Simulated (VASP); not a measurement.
# ZnIr (P-6m2) in VASP: further runs

ZnIr is run at these levels: PBEsol; tasks: single point.

Everything below comes from runs of VASP 6.6.1. Logs are shortened: lines on timing, memory, paths and dates and some standing lists are left out, and cuts for length are marked.

## (1) The cell of the first run

Symmetry: P-6m2, No. 187, hexagonal system. Conventional cell: a = 2.521 Å, b = 2.521 Å, c = 3.790 Å, α = 90.00°, β = 90.00°, γ = 120.00°. Within 3.2 Å of Zn (site symmetry -6m2) lie 6 Ir at 2.39 Å and 6 Zn at 2.52 Å. Ir (site symmetry -6m2) has 6 Zn at 2.39 Å and 6 Ir at 2.52 Å within 3.2 Å.

## (2) Single point, PBEsol

Contents of INCAR:

```
SYSTEM = ZnIr
PREC     = Accurate       ! precision mode
ENCUT    = 560            ! plane-wave cutoff, eV
EDIFF    = 1E-6           ! SCF threshold, eV
ISMEAR   = -1             ! smearing method
SIGMA    = 0.05           ! smearing width, eV
LREAL    = .False.        ! projectors in reciprocal space
LASPH    = .True.         ! aspherical terms in the spheres
NELM     = 120            ! most SCF steps
ALGO     = Normal         ! electronic algorithm
ISIF     = 2              ! what is computed and relaxed
LWAVE    = .False.        ! write WAVECAR
LCHARG   = .False.        ! write CHGCAR
GGA      = PS             ! functional
NBANDS   = 22             ! bands
GGA_COMPAT= .False.
```

Contents of KPOINTS:

```
Automatic mesh
0
Gamma
  15 15 9
  0 0 0
```

Contents of POSCAR:

```
ZnIr
1.0
    2.5208168525      0.0000000000      0.0000000000
   -1.2604084263      2.1830914326      0.0000000000
    0.0000000000      0.0000000000      3.7903802020
Zn Ir
1 1
Direct
    0.6666666667      0.3333333333      0.5000000000
    0.0000000000      0.0000000000      0.0000000000
```

Potentials or basis: VASP PAW PBE potentials, release 64 (Zn, Ir_sv_GW).

Launch:

```sh
$ cat potpaw_PBE.64/Zn/POTCAR potpaw_PBE.64/Ir_sv_GW/POTCAR > POTCAR
$ mpirun -np 1 vasp_std > vasp.out
```

OUTCAR:

```text
SYSTEM = ZnIr
   PREC = Accurate
   ENCUT = 560
   EDIFF = 1E-6
   ISMEAR = -1
   LREAL = .False.
   LASPH = .True.
   NELM = 120
   ISIF = 2
   GGA = PS

 ion  position               nearest neighbor table
   1  0.667  0.333  0.500-   2 2.39   2 2.39   2 2.39   2 2.39   2 2.39   2 2.39
   2  0.000  0.000  0.000-   1 2.39   1 2.39   1 2.39   1 2.39   1 2.39   1 2.39

  LATTYP: Found a hexagonal cell.
 ALAT       =     2.5208168525
 C/A-ratio  =     1.5036317288

  Lattice vectors:

 A1 = (   2.5208168525,   0.0000000000,   0.0000000000)
 A2 = (  -1.2604084263,   2.1830914326,   0.0000000000)
 A3 = (   0.0000000000,   0.0000000000,   3.7903802020)

Analysis of symmetry for initial positions (statically):
=====================================================================
 Subroutine PRICEL returns:
 Original cell was already a primitive cell.

 Routine SETGRP: Setting up the symmetry group for a
 hexagonal supercell.

 Subroutine GETGRP returns: Found 12 space group operations
 (whereof 12 operations were pure point group operations)
 out of a pool of 24 trial point group operations.

The static configuration has the point symmetry D_3h.

Analysis of symmetry for dynamics (positions and initial velocities):
=====================================================================
 Subroutine PRICEL returns:
 Original cell was already a primitive cell.

 Routine SETGRP: Setting up the symmetry group for a
 hexagonal supercell.

 Subroutine GETGRP returns: Found 12 space group operations
 (whereof 12 operations were pure point group operations)
 out of a pool of 24 trial point group operations.

The dynamic configuration has the point symmetry D_3h.

 Subroutine INISYM returns: Found 12 space group operations
 (whereof 12 operations are pure point group operations),
 and found     1 'primitive' translations

----------------------------------------------------------------------------------------

                                     Primitive cell

  volume of cell :      20.8591

  direct lattice vectors                    reciprocal lattice vectors
     2.520816852  0.000000000  0.000000000     0.396696808  0.229033009  0.000000000
    -1.260408426  2.183091433  0.000000000     0.000000000  0.458066018  0.000000000
     0.000000000  0.000000000  3.790380202     0.000000000  0.000000000  0.263825776

  length of vectors
     2.520816852  2.520816853  3.790380202     0.458066018  0.458066018  0.263825776

  position of ions in fractional coordinates (direct lattice)
     0.666666667  0.333333333  0.500000000
     0.000000000  0.000000000  0.000000000

  ion indices of the primitive-cell ions
   primitive index   ion index
                 1           1
                 2           2

----------------------------------------------------------------------------------------

 KPOINTS: Automatic mesh

Automatic generation of k-mesh.
 Grid dimensions read from file:
 generate k-points for:   15   15    9

 Generating k-lattice:

  Cartesian coordinates                     Fractional coordinates (reciprocal lattice)
     0.026446454  0.015268867  0.000000000     0.066666667  0.000000000  0.000000000
     0.000000000  0.030537735  0.000000000     0.000000000  0.066666667  0.000000000
     0.000000000  0.000000000  0.029313975     0.000000000  0.000000000  0.111111111

  Length of vectors
     0.030537735  0.030537735  0.029313975

  Shift w.r.t. Gamma in fractional coordinates (k-lattice)
     0.000000000  0.000000000  0.000000000

 Subroutine IBZKPT returns following result:
 ===========================================

 Found    135 irreducible k-points:

 Following reciprocal coordinates:
            Coordinates               Weight
  0.000000  0.000000  0.000000      1.000000
  0.066667 -0.000000  0.000000      6.000000
  0.133333  0.000000  0.000000      6.000000
  0.200000 -0.000000  0.000000      6.000000
  0.266667  0.000000  0.000000      6.000000
  0.333333 -0.000000  0.000000      6.000000
[... 16 lines left out ...]
  0.333333  0.200000  0.000000     12.000000
  0.400000  0.200000  0.000000      6.000000
 [... further k-points ...]
   k-points           NKPTS =    135   k-points in BZ     NKDIM =    135   number of bands    NBANDS=     22
   number of dos      NEDOS =    301   number of ions     NIONS =      2
   total plane-waves  NPLWV =  12000
   dimension x,y,z NGX =    20 NGY =   20 NGZ =   30
   dimension x,y,z NGXF=    40 NGYF=   40 NGZF=   60
   ions per type =               1   1
   NGX,Y,Z   is equivalent  to a cutoff of  13.19, 13.19, 13.16 a.u.
   NGXF,Y,Z  is equivalent  to a cutoff of  26.38, 26.38, 26.32 a.u.
 SYSTEM =  ZnIr
   PREC   = accura    normal or accurate (medium, high low for compatibility)
   ISTART =      0    job   : 0-new  1-cont  2-samecut
   ICHARG =      2    charge: 1-file 2-atom 10-const
   ISPIN  =      1    spin polarized calculation?
   LNONCOLLINEAR =      F non collinear calculations
   LSORBIT =      F    spin-orbit coupling
   LASPH  =      T    aspherical Exc in radial PAW
   ENCUT  =  560.0 eV  41.16 Ry    6.42 a.u.   4.86  4.86  7.31*2*pi/ulx,y,z
   NELM   =    120;   NELMIN=  2; NELMDL= -5     # of ELM steps
   EDIFF  = 0.1E-05   stopping-criterion for ELM
   LREAL  =      F    real-space projection
   EDIFFG = 0.1E-04   stopping-criterion for IOM
   NSW    =      0    number of steps for IOM
   IBRION =     -1    ionic relax: 0-MD 1-quasi-New 2-CG
   NFREE  =      0    steps in history (QN), initial steepest desc. (CG)
   ISIF   =      2    stress and relaxation
   ISYM   =      2    0-nonsym 1-usesym 2-fastsym
   POTIM  = 0.5000    time-step for ionic-motion
   TEBEG  =    0.0;   TEEND  =   0.0 temperature during run
   PSTRESS=    0.0 pullay stress
   NELECT =      29.0000    total number of electrons
   NUPDOWN=      -1.0000    fix difference up-down
   EMIN   =  10.00;   EMAX   =-10.00  energy-range for DOS
   EFERMI =   0.00;   METHOD = LEGACY
   ISMEAR =    -1;   SIGMA  =   0.05  broadening in eV -4-tet -1-fermi 0-gaus
   EFERMI_NEDOS =   21; number of points for ismear=-14 and -15
   IALGO  =     38    algorithm
   IMIX   =      4    mixing-type and parameters
     AMIX     =   0.40;   BMIX     =  1.00
     AMIX_MAG =   1.60;   BMIX_MAG =  1.00
  volume/ion in A,a.u.               =      10.43        70.38
  Fermi-wavevector in a.u.,A,eV,Ry     =   1.827155  3.452823 45.423010  3.338497
  Thomas-Fermi vector in A             =   2.882316
   LORBIT       =      0    0 simple, 1 ext, 2 COOP (PROOUT), +10 PAW based schemes
   GGA     = PS    functional components
   LHFCALC =     F    Hartree Fock is set to
   AEXX    =    0.0000 exact exchange contribution
   IVDW    =     0    specifies the selected vdW correction
   LEPSILON=     F    determine dielectric tensor
   LRPA    =     F    only Hartree local field effects (RPA)
 non-spin polarized calculation
  energy-cutoff  :      560.00
  volume of cell :       20.86
 maximum number of plane-waves:       663
 NGX is ok and might be reduce to    20
   NGX =  9   NGY =  9   NGZ = 15

 number of electron      29.0000001 magnetization

 Free energy of the ion-electron system (eV)
  ---------------------------------------------------
  ext. energy  EPLUGINS =         0.00000000
  ---------------------------------------------------
  free energy    TOTEN  =       -10.30176947 eV

  energy without entropy =      -10.29219771  energy(sigma->0) =      -10.29698359

 E-fermi :  12.0079     XC(G=0): -15.3468

 val. band max:       12.0043703235   @ k =   0.2667   0.0667   0.2222
 cond. band min:      12.0189423022   @ k =   0.4000   0.1333   0.4444
 fundamental gap:      0.0145719787
 Fermi energy:        12.0079444847

 k-point     1 :       0.0000    0.0000    0.0000
  band No.  band energies     occupation
      1     -80.6281      2.00000
      2     -37.4579      2.00000
      3     -37.0065      2.00000
      4     -37.0065      2.00000
      5      -1.4789      2.00000
      6       1.8584      2.00000
[... 14 lines left out ...]
     21      33.2901      0.00000
     22      34.3859      0.00000

 k-point     2 :       0.0667   -0.0000    0.0000
  band No.  band energies     occupation
      1     -80.6227      2.00000
      2     -37.4494      2.00000
      3     -37.0666      2.00000
      4     -37.0203      2.00000
      5      -1.2945      2.00000
      6       1.9643      2.00000
[... 14 lines left out ...]
     21      33.4047      0.00000
     22      34.0846      0.00000

 k-point     3 :       0.1333    0.0000    0.0000
  band No.  band energies     occupation
      1     -80.6076      2.00000
      2     -37.4254      2.00000
      3     -37.2350      2.00000
      4     -37.0590      2.00000
      5      -0.7666      2.00000
      6       2.2296      2.00000
[... 14 lines left out ...]
     21      32.0591      0.00000
     22      33.9289      0.00000

 k-point     4 :       0.2000   -0.0000    0.0000
  band No.  band energies     occupation
      1     -80.5853      2.00000
      2     -37.4784      2.00000
      3     -37.3897      2.00000
      4     -37.1158      2.00000
      5       0.0295      2.00000
      6       2.4965      2.00000
[... 14 lines left out ...]
     21      30.3204      0.00000
     22      34.0735      0.00000

 k-point     5 :       0.2667    0.0000    0.0000
  band No.  band energies     occupation
      1     -80.5598      2.00000
      2     -37.7514      2.00000
      3     -37.3487      2.00000
      4     -37.1807      2.00000
      5       0.9550      2.00000
      6       2.5639      2.00000
[... 417 lines left out ...]
 k-point    22 :       0.2667    0.2000    0.0000
  band No.  band energies     occupation
      1     -80.5111      2.00000
      2     -38.0682      2.00000
      3     -37.4989      2.00000
      4     -37.2705      2.00000
      5       2.6018      2.00000
      6       2.7790      2.00000
[... 14 lines left out ...]
     21      29.7525      0.00000
     22      32.0687      0.00000

 k-point    23 :       0.3333    0.2000    0.0000
  band No.  band energies     occupation
      1     -80.4987      2.00000
      2     -38.1428      2.00000
      3     -37.5824      2.00000
      4     -37.2503      2.00000
      5       2.5996      2.00000
      6       2.6367      2.00000
[... 14 lines left out ...]
     21      28.1618      0.00000
     22      30.5674      0.00000

 k-point    24 :       0.4000    0.2000    0.0000
  band No.  band energies     occupation
      1     -80.4943      2.00000
      2     -38.1681      2.00000
      3     -37.6128      2.00000
      4     -37.2432      2.00000
      5       2.5361      2.00000
      6       2.6180      2.00000
[... 14 lines left out ...]
     21      28.4928      0.00000
     22      29.6867      0.00000

 [... further k-points ...]

------------------------ aborting loop because EDIFF is reached ----------------------------------------

  FORCE on cell =-STRESS in cart. coord.  units (eV):
  Direction    XX          YY          ZZ          XY          YZ          ZX
  --------------------------------------------------------------------------------------
  -------------------------------------------------------------------------------------
  Total       16.3832021     16.3832021     16.5995579     -0.0000000      0.0000000     -0.0000000
  in kB     1258.3845471   1258.3845472   1275.0027198     -0.0000000      0.0000000     -0.0000000
  external PRESSURE =    1263.9239380 kB  Pullay stress =       0.0000000 kB

 VOLUME and BASIS-vectors are now :
 -----------------------------------------------------------------------------
  energy-cutoff  :      560.00
  volume of cell :       20.86
      direct lattice vectors                 reciprocal lattice vectors
     2.520816852  0.000000000  0.000000000     0.396696808  0.229033009  0.000000000
    -1.260408426  2.183091433  0.000000000     0.000000000  0.458066018  0.000000000
     0.000000000  0.000000000  3.790380202     0.000000000  0.000000000  0.263825776

 POSITION                                       TOTAL-FORCE (eV/Angst)
 -----------------------------------------------------------------------------------
      1.26041      0.72770      1.89519        -0.000000     -0.000000      0.000000
      0.00000      0.00000      0.00000         0.000000      0.000000      0.000000
 -----------------------------------------------------------------------------------
    total drift:                                0.000001     -0.000001      0.000000

  FREE ENERGIE OF THE ION-ELECTRON SYSTEM (eV)
  ---------------------------------------------------
  free  energy   TOTEN  =       -10.3017694662 eV

  energy  without entropy=      -10.2921977074  energy(sigma->0) =      -10.29698359
```

It took 41 s on 1 thread of Intel Xeon Platinum 8488C (Sapphire Rapids), shared host; peak memory 0.2 GiB.

What came out:

```
Free energy            : -10.3018 eV
Pressure               : 126.4 GPa
Band gap on the k mesh : zero (an odd number of electrons rules out a gap without spin polarisation)
```

Caveat: the cell stands under pressure; the PAW data sets were made with another functional, which shifts forces and pressure a little; spin-orbit coupling is left out, which moves the levels of the heavy elements.

## (3) Single point, PBEsol

This run uses another cell than the first one, of 12.52 Å³/atom.

Contents of INCAR:

```
SYSTEM = ZnIr
PREC     = Accurate       ! precision mode
ENCUT    = 560            ! plane-wave cutoff, eV
EDIFF    = 1E-6           ! SCF threshold, eV
ISMEAR   = -1             ! smearing method
SIGMA    = 0.05           ! smearing width, eV
LREAL    = .FALSE.        ! projectors in reciprocal space
LASPH    = .TRUE.         ! aspherical terms in the spheres
NELM     = 120            ! most SCF steps
ALGO     = Normal         ! electronic algorithm
ISIF     = 2              ! what is computed and relaxed
LWAVE    = .FALSE.        ! write WAVECAR
LCHARG   = .TRUE.         ! write CHGCAR
GGA      = PS             ! functional
LELF     = .TRUE.         ! ELF
LVHAR    = .TRUE.       
NBANDS   = 22             ! bands
GGA_COMPAT= .FALSE.
```

Contents of KPOINTS:

```
Automatic mesh
0
G
  15 15 9
  0 0 0
```

Contents of POSCAR:

```
ZnIr
1.0
    2.6779799871      0.0000000000      0.0000000000
   -1.3389899935      2.3191986996      0.0000000000
    0.0000000000      0.0000000000      4.0302496962
Zn Ir
1 1
Direct
    0.6666666667      0.3333333333      0.5000000000
    0.0000000000      0.0000000000      0.0000000000
```

Potentials or basis: VASP PAW PBE potentials, release 64 (Zn, Ir_sv_GW).

Launch:

```sh
$ cat potpaw_PBE.64/Zn/POTCAR potpaw_PBE.64/Ir_sv_GW/POTCAR > POTCAR
$ mpirun -np 1 vasp_std > vasp.out
```

Wall time 44 s (1 thread of Intel Xeon Platinum 8488C (Sapphire Rapids), shared host); peak memory 0.22 GiB.

It converged, with:

```
Free energy            : -12.1175 eV
Pressure               : 26.2 GPa
Band gap on the k mesh : zero (an odd number of electrons rules out a gap without spin polarisation)
```

Stress tensor (GPa, compression positive):
```
25.98  0.00  0.00
 0.00 25.98  0.00
 0.00  0.00 26.66
```

Levels at points of the mesh, in eV from the Fermi level:
```csv
k point,band 11,band 12,band 13,band 14,band 15,band 16,band 17,band 18
"(0.00, 0.00, 0.00)",-5.50,-3.07,-3.07,-1.00,-0.03,-0.03,6.29,14.55
```

Caveat: the cell stands under pressure; the PAW data sets were made with another functional, which shifts forces and pressure a little; spin-orbit coupling is left out, which moves the levels of the heavy elements.
